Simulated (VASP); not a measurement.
# SrCrF4 in VASP: relaxation of the atoms with PBEsol+U

Aim: the relaxation of the atoms of SrCrF4 with PBEsol+U.

Everything below comes from runs of VASP 6.6.1. Logs are shortened: lines on timing, memory, paths and dates and some standing lists are left out, and cuts for length are marked.

## 1. The cell of the first run

The cell holds a repeated cell, 48 atoms: a = 8.014 Å, b = 8.014 Å, c = 10.882 Å, α = 90.00°, β = 90.00°, γ = 90.00°.

## 2. Relaxation of the atoms, PBEsol+U, collinear spin, ferromagnetic start

INCAR reads:

```
SYSTEM = SrCrF4
PREC     = Accurate       ! precision mode
ENCUT    = 520            ! plane-wave cutoff, eV
EDIFF    = 1E-7           ! SCF threshold, eV
ISMEAR   = 0              ! smearing method
SIGMA    = 0.01           ! smearing width, eV
LREAL    = Auto         
LASPH    = .True.         ! aspherical terms in the spheres
NELM     = 150            ! most SCF steps
ALGO     = Normal         ! electronic algorithm
ISIF     = 2              ! what is computed and relaxed
LWAVE    = .False.        ! write WAVECAR
LCHARG   = .False.        ! write CHGCAR
ISPIN    = 2              ! spin polarisation
MAGMOM   = 0 0 0 0 0 0 0 0 4 4 4 4 4 4 4 4 0 0 0 0 0 0 0 0 0 0 0 0 0 0 0 0 0 0 0 0 0 0 0 0 0 0 0 0 0 0 0 0 ! initial moments
LORBIT   = 11             ! projections on sites
NUPDOWN  = 32.0           ! fixed moment
LMAXMIX  = 4              ! l up to which the mixer works
LDAU     = .True.         ! DFT+U
LDAUTYPE = 2            
LDAUL    = -1 2 -1        ! shell
LDAUU    = 0 4 0          ! U, eV
LDAUJ    = 0 0 0        
LDAUPRINT= 1            
GGA      = PS             ! functional
IBRION   = 2              ! ionic algorithm
NSW      = 80             ! ionic steps
EDIFFG   = -0.025         ! ionic threshold
NCORE    = 4
```

KPOINTS reads:

```
Automatic mesh
0
Gamma
  1 1 1
  0 0 0
```

POSCAR reads:

```
SrCrF4
1.0
    5.6667690400      5.6667690400      0.0000000000
   -5.6667690400      5.6667690400      0.0000000000
    0.0000000000      0.0000000000     10.8816405400
Sr Cr F
8 8 32
Direct
    0.0000000000      0.0000000000      0.7500000000
    0.0000000000      0.5000000000      0.2500000000
    0.5000000000      0.0000000000      0.2500000000
    0.5000000000      0.5000000000      0.7500000000
    0.0000000000      0.0000000000      0.2500000000
    0.0000000000      0.5000000000      0.7500000000
    0.5000000000      0.0000000000      0.7500000000
    0.5000000000      0.5000000000      0.2500000000
    0.2500000000      0.2500000000      0.5000000000
    0.2500000000      0.7500000000      0.0000000000
    0.7500000000      0.2500000000      0.0000000000
    0.7500000000      0.7500000000      0.5000000000
    0.2500000000      0.2500000000      0.0000000000
    0.2500000000      0.7500000000      0.5000000000
    0.7500000000      0.2500000000      0.5000000000
    0.7500000000      0.7500000000      0.0000000000
    0.0715810000      0.2500000000      0.1262890000
    0.0715810000      0.7500000000      0.6262890000
    0.5715810000      0.2500000000      0.6262890000
    0.5715810000      0.7500000000      0.1262890000
    0.0715810000      0.2500000000      0.8737110000
    0.0715810000      0.7500000000      0.3737110000
    0.5715810000      0.2500000000      0.3737110000
    0.5715810000      0.7500000000      0.8737110000
    0.4284190000      0.2500000000      0.8737110000
    0.4284190000      0.7500000000      0.3737110000
    0.9284190000      0.2500000000      0.3737110000
    0.9284190000      0.7500000000      0.8737110000
    0.2500000000      0.4284190000      0.3737110000
    0.2500000000      0.9284190000      0.8737110000
    0.7500000000      0.4284190000      0.8737110000
    0.7500000000      0.9284190000      0.3737110000
    0.4284190000      0.2500000000      0.1262890000
    0.4284190000      0.7500000000      0.6262890000
    0.9284190000      0.2500000000      0.6262890000
    0.9284190000      0.7500000000      0.1262890000
    0.2500000000      0.4284190000      0.6262890000
    0.2500000000      0.9284190000      0.1262890000
    0.7500000000      0.4284190000      0.1262890000
    0.7500000000      0.9284190000      0.6262890000
    0.2500000000      0.0715810000      0.6262890000
    0.2500000000      0.5715810000      0.1262890000
    0.7500000000      0.0715810000      0.1262890000
    0.7500000000      0.5715810000      0.6262890000
    0.2500000000      0.0715810000      0.3737110000
    0.2500000000      0.5715810000      0.8737110000
    0.7500000000      0.0715810000      0.8737110000
    0.7500000000      0.5715810000      0.3737110000
```

Potentials or basis: VASP PAW PBE potentials, release 64 (Sr_sv, Cr_pv, F).

Started as:

```console
$ cat potpaw_PBE.64/Sr_sv/POTCAR potpaw_PBE.64/Cr_pv/POTCAR potpaw_PBE.64/F/POTCAR > POTCAR
$ mpirun -np 4 vasp_gam > vasp.out
```

OUTCAR:

```text
SYSTEM = SrCrF4
   PREC = Accurate
   ENCUT = 520
   EDIFF = 1E-7
   ISMEAR = 0
   LREAL = Auto
   LASPH = .True.
   NELM = 150
   ISIF = 2
   ISPIN = 2
   LORBIT = 11
   NUPDOWN = 32.0
   GGA = PS
   IBRION = 2
   NSW = 80
   EDIFFG = -0.025

 ion  position               nearest neighbor table
   1  0.000  0.000  0.750-  18 2.48  21 2.48  28 2.48  30 2.48  35 2.48  40 2.48  41 2.48  47 2.48
                             9 3.93  10 3.93  11 3.93  12 3.93  13 3.93  14 3.93  15 3.93  16 3.93
   2  0.000  0.500  0.250-  17 2.48  22 2.48  27 2.48  29 2.48  36 2.48  39 2.48  42 2.48  48 2.48
                             9 3.93  10 3.93  11 3.93  12 3.93  13 3.93  14 3.93  15 3.93  16 3.93
   3  0.500  0.000  0.250-  20 2.48  23 2.48  26 2.48  32 2.48  33 2.48  38 2.48  43 2.48  45 2.48
                             9 3.93  10 3.93  11 3.93  12 3.93  13 3.93  14 3.93  15 3.93  16 3.93
   4  0.500  0.500  0.750-  19 2.48  24 2.48  25 2.48  31 2.48  34 2.48  37 2.48  44 2.48  46 2.48
                             9 3.93  10 3.93  11 3.93  12 3.93  13 3.93  14 3.93  15 3.93  16 3.93
   5  0.000  0.000  0.250-  17 2.48  22 2.48  27 2.48  32 2.48  36 2.48  38 2.48  43 2.48  45 2.48
                             9 3.93  10 3.93  11 3.93  12 3.93  13 3.93  14 3.93  15 3.93  16 3.93
   6  0.000  0.500  0.750-  18 2.48  21 2.48  28 2.48  31 2.48  35 2.48  37 2.48  44 2.48  46 2.48
                             9 3.93  10 3.93  11 3.93  12 3.93  13 3.93  14 3.93  15 3.93  16 3.93
   7  0.500  0.000  0.750-  19 2.48  24 2.48  25 2.48  30 2.48  34 2.48  40 2.48  41 2.48  47 2.48
                             9 3.93  10 3.93  11 3.93  12 3.93  13 3.93  14 3.93  15 3.93  16 3.93
   8  0.500  0.500  0.250-  20 2.48  23 2.48  26 2.48  29 2.48  33 2.48  39 2.48  42 2.48  48 2.48
                             9 3.93  10 3.93  11 3.93  12 3.93  13 3.93  14 3.93  15 3.93  16 3.93
   9  0.250  0.250  0.500-  29 1.98  37 1.98  41 1.98  45 1.98   5 3.93   6 3.93   7 3.93   8 3.93
[... 45 lines left out ...]
  47  0.750  0.072  0.874-  11 1.98   7 2.48   1 2.48
  48  0.750  0.572  0.374-  12 1.98   8 2.48   2 2.48

  LATTYP: Found a simple tetragonal cell.
 ALAT       =     8.0140216312
 C/A-ratio  =     1.3578252020

  Lattice vectors:

 A1 = (   5.6667690400,   5.6667690400,   0.0000000000)
 A2 = (  -5.6667690400,   5.6667690400,   0.0000000000)
 A3 = (   0.0000000000,   0.0000000000,  10.8816405400)

Analysis of symmetry for initial positions (statically):
=====================================================================
 Subroutine PRICEL returns following result:

  LATTYP: Found a body centered tetragonal cell.
 ALAT       =     5.6667690400
 C/A-ratio  =     1.9202548160
[... 12 lines left out ...]
 Subroutine GETGRP returns: Found 16 space group operations
 (whereof  8 operations were pure point group operations)
 out of a pool of 16 trial point group operations.

The static configuration has the point symmetry C_4h.
 The point group associated with its full space group is D_4h.

Analysis of symmetry for dynamics (positions and initial velocities):
=====================================================================
 Subroutine PRICEL returns following result:

  LATTYP: Found a body centered tetragonal cell.
 ALAT       =     5.6667690400
 C/A-ratio  =     1.9202548160
[... 12 lines left out ...]
 Subroutine GETGRP returns: Found 16 space group operations
 (whereof  8 operations were pure point group operations)
 out of a pool of 16 trial point group operations.

The dynamic configuration has the point symmetry C_4h.
 The point group associated with its full space group is D_4h.

Analysis of structural, dynamic, and magnetic symmetry:
=====================================================================
 Subroutine PRICEL returns following result:

  LATTYP: Found a body centered tetragonal cell.
 ALAT       =     5.6667690400
 C/A-ratio  =     1.9202548160
[... 12 lines left out ...]
 Subroutine GETGRP returns: Found 16 space group operations
 (whereof  8 operations were pure point group operations)
 out of a pool of 16 trial point group operations.

The overall configuration has the point symmetry C_4h.
 The point group associated with its full space group is D_4h.

 Subroutine INISYM returns: Found 16 space group operations
 (whereof  8 operations are pure point group operations),
 and found     4 'primitive' translations

----------------------------------------------------------------------------------------

[... 104 lines left out ...]
   EFERMI_NEDOS =   21; number of points for ismear=-14 and -15
   IALGO  =     38    algorithm
   IMIX   =      4    mixing-type and parameters
     AMIX     =   0.40;   BMIX     =  1.00
     AMIX_MAG =   1.60;   BMIX_MAG =  1.00
  volume/ion in A,a.u.               =      14.56        98.25
  Fermi-wavevector in a.u.,A,eV,Ry     =   1.359241  2.568592 25.137243  1.847535
  Thomas-Fermi vector in A             =   2.486005
   LORBIT       =     11    0 simple, 1 ext, 2 COOP (PROOUT), +10 PAW based schemes
 LDA+U is selected, type is set to LDAUTYPE =  2
   angular momentum for each species LDAUL =    -1    2   -1
   U (eV)           for each species LDAUU =   0.0  4.0  0.0
   J (eV)           for each species LDAUJ =   0.0  0.0  0.0
   GGA     = PS    functional components
   LHFCALC =     F    Hartree Fock is set to
   AEXX    =    0.0000 exact exchange contribution
   IVDW    =     0    specifies the selected vdW correction
   LEPSILON=     F    determine dielectric tensor
   LRPA    =     F    only Hartree local field effects (RPA)
 conjugate gradient relaxation of ions
 spin polarized calculation
 Gauss-broadening in eV      SIGMA  =   0.01
  energy-cutoff  :      520.00
  volume of cell :      698.87
 maximum number of plane-waves:      9397
 NGX is ok and might be reduce to    60
   NGX = 29   NGY = 29   NGZ = 41

--------------------------------------- Ionic step        1  -------------------------------------------

 number of electron     399.9999959 magnetization      32.0000013

 Free energy of the ion-electron system (eV)
  ---------------------------------------------------
  ext. energy  EPLUGINS =         0.00000000
  ---------------------------------------------------
  free energy    TOTEN  =      -295.22778649 eV

  energy without entropy =     -295.22778649  energy(sigma->0) =     -295.22778649

------------------------ aborting loop because EDIFF is reached ----------------------------------------

  FORCE on cell =-STRESS in cart. coord.  units (eV):
  Direction    XX          YY          ZZ          XY          YZ          ZX
  --------------------------------------------------------------------------------------
  -------------------------------------------------------------------------------------
  Total        2.0474150      2.0474150      3.7071275      0.0000000      0.0000000      0.0000000
  in kB        4.6937621      4.6937621      8.4987041      0.0000000      0.0000000      0.0000000
  external PRESSURE =       5.9620761 kB  Pullay stress =       0.0000000 kB
[... 579 lines left out ...]
--------------------------------------- Ionic step        5  -------------------------------------------

 number of electron     399.9999931 magnetization      32.0000015

 Free energy of the ion-electron system (eV)
  ---------------------------------------------------
  ext. energy  EPLUGINS =         0.00000000
  ---------------------------------------------------
  free energy    TOTEN  =      -295.25517263 eV

  energy without entropy =     -295.25517263  energy(sigma->0) =     -295.25517263

 E-fermi :  -1.3784     XC(G=0):  -9.7326

 val. band max:        1.3793175580   @ k =   0.0000   0.0000   0.0000
 cond. band min:       4.9199055102   @ k =   0.0000   0.0000   0.0000
 fundamental gap:      3.5405879521
 Fermi energy:         1.4881289364

 spin component 1

 k-point     1 :       0.0000    0.0000    0.0000
  band No.  band energies     occupation
      1     -41.1551      1.00000
      2     -41.1551      1.00000
      3     -41.1551      1.00000
      4     -41.1551      1.00000
      5     -41.1551      1.00000
      6     -41.1551      1.00000
[... 204 lines left out ...]
    211       1.3030      1.00000
    212       1.3076      1.00000
 Fermi energy:        -1.3783944125

 spin component 2

 k-point     1 :       0.0000    0.0000    0.0000
  band No.  band energies     occupation
      1     -37.6366      1.00000
      2     -37.6366      1.00000
      3     -37.6366      1.00000
      4     -37.6366      1.00000
      5     -37.6366      1.00000
      6     -37.6366      1.00000
[... 204 lines left out ...]
    211       7.5511      0.00000
    212       7.5653      0.00000
 [bands above 212 left out]

------------------------ aborting loop because EDIFF is reached ----------------------------------------

  FORCE on cell =-STRESS in cart. coord.  units (eV):
  Direction    XX          YY          ZZ          XY          YZ          ZX
  --------------------------------------------------------------------------------------
  -------------------------------------------------------------------------------------
  Total        0.2971833      0.2971833      2.1159367      0.0000000      0.0000000     -0.0000000
  in kB        0.6813019      0.6813019      4.8508500      0.0000000      0.0000000     -0.0000000
  external PRESSURE =       2.0711513 kB  Pullay stress =       0.0000000 kB
[... 63 lines left out ...]
  FREE ENERGIE OF THE ION-ELECTRON SYSTEM (eV)
  ---------------------------------------------------
  free  energy   TOTEN  =      -295.2551726321 eV

  energy  without entropy=     -295.2551726321  energy(sigma->0) =     -295.25517263

 reached required accuracy - stopping structural energy minimisation

 total charge

# of ion       s       p       d       tot
------------------------------------------
    1        1.997   5.781   0.191   7.968
    2        1.997   5.781   0.191   7.968
    3        1.997   5.781   0.191   7.968
    4        1.997   5.781   0.191   7.968
    5        1.997   5.781   0.191   7.968
    6        1.997   5.781   0.191   7.968
[... 40 lines left out ...]
   47        1.731   4.369   0.000   6.100
   48        1.731   4.369   0.000   6.100
--------------------------------------------------
tot         73.025 235.450  34.387 342.862

 magnetization (x)

# of ion       s       p       d       tot
------------------------------------------
    1        0.000   0.000   0.002   0.002
    2        0.000   0.000   0.002   0.002
    3        0.000   0.000   0.002   0.002
    4        0.000   0.000   0.002   0.002
    5        0.000   0.000   0.002   0.002
    6        0.000   0.000   0.002   0.002
[... 40 lines left out ...]
   47        0.000  -0.000   0.000  -0.000
   48        0.000  -0.000   0.000  -0.000
--------------------------------------------------
tot          0.513   0.138  29.500  30.152
```

It took 10 min on 4 MPI ranks of Intel Xeon Platinum 8259CL at 2.50GHz (Skylake/Cascade Lake), shared host; peak memory 0.33 GiB.

Results:

```
Free energy                                           : -295.2552 eV
Energy gained by relaxing                             : 0.6 meV/atom
Ionic steps                                           : 5
Pressure after relaxing                               : 0.2 GPa
Largest force after relaxing                          : 0.006 eV/Å
Net moment                                            : 32.00 μB per cell
Site moments                                          : Sr +0.00; Cr +3.77; F -0.00 μB
Valence electrons inside the program's atomic spheres : Sr 7.97; Cr 10.49; F 6.10
```

Forces on the atoms (eV/Å):
```
Sr   0.000  0.000  0.000
Sr   0.000  0.000  0.000
Sr   0.000  0.000  0.000
Sr   0.000  0.000  0.000
Sr   0.000  0.000  0.000
Sr   0.000  0.000  0.000
Sr   0.000  0.000  0.000
Sr   0.000  0.000  0.000
Cr   0.000  0.000  0.000
Cr   0.000  0.000  0.000
Cr   0.000  0.000  0.000
Cr   0.000  0.000  0.000
Cr   0.000  0.000  0.000
Cr   0.000  0.000  0.000
Cr   0.000  0.000  0.000
Cr   0.000  0.000  0.000
F   -0.004 -0.004 -0.001
F   -0.004 -0.004 -0.001
F   -0.004 -0.004 -0.001
F   -0.004 -0.004 -0.001
F   -0.004 -0.004  0.001
F   -0.004 -0.004  0.001
F   -0.004 -0.004  0.001
F   -0.004 -0.004  0.001
F    0.004  0.004  0.001
F    0.004  0.004  0.001
F    0.004  0.004  0.001
F    0.004  0.004  0.001
F   -0.004  0.004  0.001
F   -0.004  0.004  0.001
F   -0.004  0.004  0.001
F   -0.004  0.004  0.001
F    0.004  0.004 -0.001
F    0.004  0.004 -0.001
F    0.004  0.004 -0.001
F    0.004  0.004 -0.001
F   -0.004  0.004 -0.001
F   -0.004  0.004 -0.001
F   -0.004  0.004 -0.001
F   -0.004  0.004 -0.001
F    0.004 -0.004 -0.001
F    0.004 -0.004 -0.001
F    0.004 -0.004 -0.001
F    0.004 -0.004 -0.001
F    0.004 -0.004  0.001
F    0.004 -0.004  0.001
F    0.004 -0.004  0.001
F    0.004 -0.004  0.001
```

Step by step:
| step | energy change (eV) | largest force (eV/Å) | pressure (GPa) |
| --- | --- | --- | --- |
| 1 | 0.0000 | 0.0962 | 0.60 |
| 2 | -0.0111 | 0.0595 | 0.45 |
| 3 | -0.0160 | 0.0586 | 0.28 |
| 4 | -0.0214 | 0.0407 | 0.26 |
| 5 | -0.0274 | 0.0056 | 0.21 |

Final structure:
```yaml
crystal:
  lattice:
    - [5.66677, 5.66677, 0.00000]
    - [-5.66677, 5.66677, 0.00000]
    - [0.00000, 0.00000, 10.88164]
  atoms:
    - { symbol: Sr, position: [0.00000, 0.00000, 0.75000] }
    - { symbol: Sr, position: [0.00000, 0.50000, 0.25000] }
    - { symbol: Sr, position: [0.50000, 0.00000, 0.25000] }
    - { symbol: Sr, position: [0.50000, 0.50000, 0.75000] }
    - { symbol: Sr, position: [0.00000, 0.00000, 0.25000] }
    - { symbol: Sr, position: [0.00000, 0.50000, 0.75000] }
    - { symbol: Sr, position: [0.50000, 0.00000, 0.75000] }
    - { symbol: Sr, position: [0.50000, 0.50000, 0.25000] }
    - { symbol: Cr, position: [0.25000, 0.25000, 0.50000] }
    - { symbol: Cr, position: [0.25000, 0.75000, 0.00000] }
    - { symbol: Cr, position: [0.75000, 0.25000, 0.00000] }
    - { symbol: Cr, position: [0.75000, 0.75000, 0.50000] }
    - { symbol: Cr, position: [0.25000, 0.25000, 0.00000] }
    - { symbol: Cr, position: [0.25000, 0.75000, 0.50000] }
    - { symbol: Cr, position: [0.75000, 0.25000, 0.50000] }
    - { symbol: Cr, position: [0.75000, 0.75000, 0.00000] }
    - { symbol: F, position: [0.06910, 0.25000, 0.12565] }
    - { symbol: F, position: [0.06910, 0.75000, 0.62565] }
    - { symbol: F, position: [0.56910, 0.25000, 0.62565] }
    - { symbol: F, position: [0.56910, 0.75000, 0.12565] }
    - { symbol: F, position: [0.06910, 0.25000, 0.87435] }
    - { symbol: F, position: [0.06910, 0.75000, 0.37435] }
    - { symbol: F, position: [0.56910, 0.25000, 0.37435] }
    - { symbol: F, position: [0.56910, 0.75000, 0.87435] }
    - { symbol: F, position: [0.43090, 0.25000, 0.87435] }
    - { symbol: F, position: [0.43090, 0.75000, 0.37435] }
    - { symbol: F, position: [0.93090, 0.25000, 0.37435] }
    - { symbol: F, position: [0.93090, 0.75000, 0.87435] }
    - { symbol: F, position: [0.25000, 0.43090, 0.37435] }
    - { symbol: F, position: [0.25000, 0.93090, 0.87435] }
    - { symbol: F, position: [0.75000, 0.43090, 0.87435] }
    - { symbol: F, position: [0.75000, 0.93090, 0.37435] }
    - { symbol: F, position: [0.43090, 0.25000, 0.12565] }
    - { symbol: F, position: [0.43090, 0.75000, 0.62565] }
    - { symbol: F, position: [0.93090, 0.25000, 0.62565] }
    - { symbol: F, position: [0.93090, 0.75000, 0.12565] }
    - { symbol: F, position: [0.25000, 0.43090, 0.62565] }
    - { symbol: F, position: [0.25000, 0.93090, 0.12565] }
    - { symbol: F, position: [0.75000, 0.43090, 0.12565] }
    - { symbol: F, position: [0.75000, 0.93090, 0.62565] }
    - { symbol: F, position: [0.25000, 0.06910, 0.62565] }
    - { symbol: F, position: [0.25000, 0.56910, 0.12565] }
    - { symbol: F, position: [0.75000, 0.06910, 0.12565] }
    - { symbol: F, position: [0.75000, 0.56910, 0.62565] }
    - { symbol: F, position: [0.25000, 0.06910, 0.37435] }
    - { symbol: F, position: [0.25000, 0.56910, 0.87435] }
    - { symbol: F, position: [0.75000, 0.06910, 0.87435] }
    - { symbol: F, position: [0.75000, 0.56910, 0.37435] }
```

Eigenvalues of the final occupation matrices:
| site | spin | trace | eigenvalues |
| --- | --- | --- | --- |
| site 9 d | 1 | 3.91 | 0.17 0.90 0.94 0.94 0.95 |
| site 9 d | 2 | 0.22 | 0.02 0.02 0.03 0.03 0.12 |
| site 10 d | 1 | 3.91 | 0.17 0.90 0.94 0.94 0.95 |
| site 10 d | 2 | 0.22 | 0.02 0.02 0.03 0.03 0.12 |
| site 11 d | 1 | 3.91 | 0.17 0.90 0.94 0.94 0.95 |
| site 11 d | 2 | 0.22 | 0.02 0.02 0.03 0.03 0.12 |
| site 12 d | 1 | 3.91 | 0.17 0.90 0.94 0.94 0.95 |
| site 12 d | 2 | 0.22 | 0.02 0.02 0.03 0.03 0.12 |
| site 13 d | 1 | 3.91 | 0.17 0.90 0.94 0.94 0.95 |
| site 13 d | 2 | 0.22 | 0.02 0.02 0.03 0.03 0.12 |
| site 14 d | 1 | 3.91 | 0.17 0.90 0.94 0.94 0.95 |
| site 14 d | 2 | 0.22 | 0.02 0.02 0.03 0.03 0.12 |

Caveat: the k points lie up to 0.78 Å⁻¹ apart; the PAW data sets were made with another functional, which shifts forces and pressure a little; the total moment is fixed, so each spin has its own Fermi level and the state may be an excited one; the run started ferromagnetic, and an antiferromagnetic order may lie lower in energy.
